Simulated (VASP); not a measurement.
# TiPd (Pm-3m) in VASP: notebook

One crystal, TiPd, is run at these levels: PBEsol; tasks: electric field gradients.

All numbers are computed with VASP 6.6.1; they aren't measurements. Logs are shortened: lines on timing, memory, paths and dates and some standing lists are left out, and cuts for length are marked.

### 1 The cell of the first run

The structure is cubic, space group Pm-3m (No. 221). Conventional cell: a = 3.222 Å, b = 3.222 Å, c = 3.222 Å, α = 90.00°, β = 90.00°, γ = 90.00°. Ti (site symmetry m-3m) is surrounded by 8 Pd at 2.79 Å. Around Pd (site symmetry m-3m) lie 8 Ti at 2.79 Å.

### 2 Electric field gradients, PBEsol (volume scaled by 1.04, PAW files)

File INCAR:

```
  PREC = Accurate
  ENCUT = 520
  EDIFF = 1E-8
  ISMEAR = -1
  SIGMA = 0.08
  LREAL = False
  LASPH = True
  NELM = 100
  ALGO = Normal
  ISIF = 2
  LWAVE = False
  LCHARG = False
  GGA = PS
  LEFG = True
  NBANDS = 18
```

File KPOINTS:

```
Automatic mesh
0
Gamma
  13 13 13
```

File POSCAR:

```
TiPd
1.0
    3.2218469042      0.0000000000      0.0000000000
    0.0000000000      3.2218469042      0.0000000000
    0.0000000000      0.0000000000      3.2218469042
Ti Pd
1 1
Direct
    0.5000000000      0.5000000000      0.5000000000
    0.0000000000      0.0000000000      0.0000000000
```

Potentials or basis: VASP PAW PBE potentials, release 64 (Ti_sv, Pd).

Command:

```
$ cat potpaw_PBE.64/Ti_sv/POTCAR potpaw_PBE.64/Pd/POTCAR > POTCAR
$ mpirun -np 1 vasp_std > vasp.out
```

OUTCAR:

```text
PREC = Accurate
   ENCUT = 520
   EDIFF = 1E-8
   ISMEAR = -1
   LREAL = False
   LASPH = True
   NELM = 100
   ISIF = 2
   GGA = PS

 ion  position               nearest neighbor table
   1  0.500  0.500  0.500-   2 2.79   2 2.79   2 2.79   2 2.79   2 2.79   2 2.79   2 2.79   2 2.79

   2  0.000  0.000  0.000-   1 2.79   1 2.79   1 2.79   1 2.79   1 2.79   1 2.79   1 2.79   1 2.79

  LATTYP: Found a simple cubic cell.
 ALAT       =     3.2218469042

  Lattice vectors:

 A1 = (   3.2218469042,   0.0000000000,   0.0000000000)
 A2 = (   0.0000000000,   3.2218469042,   0.0000000000)
 A3 = (   0.0000000000,   0.0000000000,   3.2218469042)

Analysis of symmetry for initial positions (statically):
=====================================================================
 Subroutine PRICEL returns:
 Original cell was already a primitive cell.

 Routine SETGRP: Setting up the symmetry group for a
 simple cubic supercell.

 Subroutine GETGRP returns: Found 48 space group operations
 (whereof 48 operations were pure point group operations)
 out of a pool of 48 trial point group operations.

The static configuration has the point symmetry O_h .

Analysis of symmetry for dynamics (positions and initial velocities):
=====================================================================
 Subroutine PRICEL returns:
 Original cell was already a primitive cell.

 Routine SETGRP: Setting up the symmetry group for a
 simple cubic supercell.

 Subroutine GETGRP returns: Found 48 space group operations
 (whereof 48 operations were pure point group operations)
 out of a pool of 48 trial point group operations.

The dynamic configuration has the point symmetry O_h .

 Subroutine INISYM returns: Found 48 space group operations
 (whereof 48 operations are pure point group operations),
 and found     1 'primitive' translations

----------------------------------------------------------------------------------------

                                     Primitive cell

  volume of cell :      33.4437

[... 121 lines left out ...]
  volume of cell :       33.44
 maximum number of plane-waves:       916
 NGX is ok and might be reduce to    24
   NGX = 11   NGY = 11   NGZ = 11

 number of electron      21.9999989 magnetization

 Free energy of the ion-electron system (eV)
  ---------------------------------------------------
  ext. energy  EPLUGINS =         0.00000000
  ---------------------------------------------------
  free energy    TOTEN  =       -15.18055935 eV

  energy without entropy =      -15.11244637  energy(sigma->0) =      -15.14650286

 E-fermi :   8.9500     XC(G=0): -12.2310

 val. band max:        8.9460423982   @ k =   0.4615   0.1538   0.1538
 cond. band min:       8.9521614185   @ k =   0.2308   0.0769   0.0000
 fundamental gap:      0.0061190202
 Fermi energy:         8.9500085763

 k-point     1 :       0.0000    0.0000    0.0000
  band No.  band energies     occupation
      1     -48.4288      2.00000
      2     -24.6792      2.00000
      3     -24.6792      2.00000
      4     -24.6792      2.00000
      5       1.8443      2.00000
      6       4.1333      2.00000
[... 481 lines left out ...]
      5       4.1197      2.00000
      6       4.4616      2.00000
[... 10 lines left out ...]
     17      16.3653      0.00000
     18      19.2189      0.00000

 [... further k-points ...]

------------------------ aborting loop because EDIFF is reached ----------------------------------------

  FORCE on cell =-STRESS in cart. coord.  units (eV):
  Direction    XX          YY          ZZ          XY          YZ          ZX
  --------------------------------------------------------------------------------------
  -------------------------------------------------------------------------------------
  Total       -2.4632745     -2.4632745     -2.4632745     -0.0000000     -0.0000000     -0.0000000
  in kB     -118.0072514   -118.0072514   -118.0072514     -0.0000000     -0.0000000     -0.0000000
  external PRESSURE =    -118.0072514 kB  Pullay stress =       0.0000000 kB

 VOLUME and BASIS-vectors are now :
 -----------------------------------------------------------------------------
  energy-cutoff  :      520.00
  volume of cell :       33.44
      direct lattice vectors                 reciprocal lattice vectors
     3.221846904  0.000000000  0.000000000     0.310380980  0.000000000  0.000000000
     0.000000000  3.221846904  0.000000000     0.000000000  0.310380980  0.000000000
     0.000000000  0.000000000  3.221846904     0.000000000  0.000000000  0.310380980

 POSITION                                       TOTAL-FORCE (eV/Angst)
 -----------------------------------------------------------------------------------
      1.61092      1.61092      1.61092         0.000000      0.000000      0.000000
      0.00000      0.00000      0.00000         0.000000      0.000000      0.000000
 -----------------------------------------------------------------------------------
    total drift:                                0.000000      0.000000     -0.000000

  FREE ENERGIE OF THE ION-ELECTRON SYSTEM (eV)
  ---------------------------------------------------
  free  energy   TOTEN  =       -15.1805593511 eV

  energy  without entropy=      -15.1124463663  energy(sigma->0) =      -15.14650286

 Electric field gradients (V/A^2)
---------------------------------------------------------------------
 ion       V_xx      V_yy      V_zz      V_xy      V_xz      V_yz
---------------------------------------------------------------------
   1       0.000     0.000    -0.000    -0.000    -0.000    -0.000
   2       0.000    -0.000    -0.000    -0.000     0.000     0.000
---------------------------------------------------------------------

 Electric field gradients after diagonalization (V/A^2)
 (convention: |V_zz| > |V_xx| > |V_yy|)
----------------------------------------------------------------------
 ion       V_xx      V_yy      V_zz     asymmetry (V_yy - V_xx)/ V_zz
----------------------------------------------------------------------
   1       0.000     0.000    -0.000       0.014
   2      -0.000     0.000    -0.000      -0.277
----------------------------------------------------------------------

           NMR quadrupolar parameters

 Cq : quadrupolar parameter    Cq=e*Q*V_zz/h
 eta: asymmetry parameters     (V_yy - V_xx)/ V_zz
 Q  : nuclear electric quadrupole moment in mb (millibarn)
----------------------------------------------------------------------
 ion       Cq(MHz)       eta       Q (mb)
----------------------------------------------------------------------
   1      -0.000       0.014       1.000
   2      -0.000      -0.277       1.000
----------------------------------------------------------------------
```

OSZICAR:

```text
N       E                     dE             d eps       ncg     rms          rms(c)
DAV:   1     0.192654811234E+03    0.19265E+03   -0.11159E+04  3026   0.138E+03
DAV:   2    -0.326746953767E+01   -0.19592E+03   -0.18996E+03  3154   0.363E+02
DAV:   3    -0.170490874494E+02   -0.13782E+02   -0.13597E+02  4586   0.887E+01
DAV:   4    -0.177204972208E+02   -0.67141E+00   -0.66682E+00  3814   0.152E+01
DAV:   5    -0.177379445401E+02   -0.17447E-01   -0.17443E-01  3606   0.244E+00    0.108E+01
DAV:   6    -0.159718363483E+02    0.17661E+01   -0.14806E+01  3206   0.337E+01    0.878E+00
DAV:   7    -0.154649876947E+02    0.50685E+00   -0.10119E+01  3196   0.244E+01    0.369E+00
DAV:   8    -0.151842805451E+02    0.28071E+00   -0.82607E-01  3298   0.820E+00    0.976E-01
DAV:   9    -0.151874354898E+02   -0.31549E-02   -0.11752E-01  3384   0.271E+00    0.803E-01
DAV:  10    -0.151806367251E+02    0.67988E-02   -0.33098E-02  3370   0.164E+00    0.147E-01
DAV:  11    -0.151806840918E+02   -0.47367E-04   -0.67881E-04  3460   0.225E-01    0.101E-01
DAV:  12    -0.151805694244E+02    0.11467E-03   -0.36288E-04  3226   0.167E-01    0.232E-02
DAV:  13    -0.151805592463E+02    0.10178E-04   -0.41153E-05  3324   0.420E-02    0.759E-03
DAV:  14    -0.151805595759E+02   -0.32963E-06   -0.28046E-06  3404   0.126E-02    0.367E-03
DAV:  15    -0.151805593510E+02    0.22492E-06   -0.87167E-07  3316   0.926E-03    0.395E-04
DAV:  16    -0.151805593511E+02   -0.79581E-10   -0.26655E-08  3040   0.156E-03
   1 F= -.15180559E+02 E0= -.15146503E+02  d E =-.681130E-01
```

Run time: 27 s. Hardware: 1 thread of Intel Xeon Platinum 8488C (Sapphire Rapids), shared host; peak memory 0.17 GiB.

Results:

| Property | Result |
| --- | --- |
| Free energy | -15.1806 eV |
| Pressure | -11.8 GPa |
| Band gap on the k mesh | none (metal or under the smearing width) |

Electric field gradients, principal values (V/Å²):
```csv
atom,Vxx,Vyy,Vzz
1 Ti,0.000,0.000,0.000
2 Pd,0.000,0.000,0.000
```

Caveat: the PAW data sets were made with another functional, which shifts forces and pressure a little.

(Part 1 of 3 ends here.)
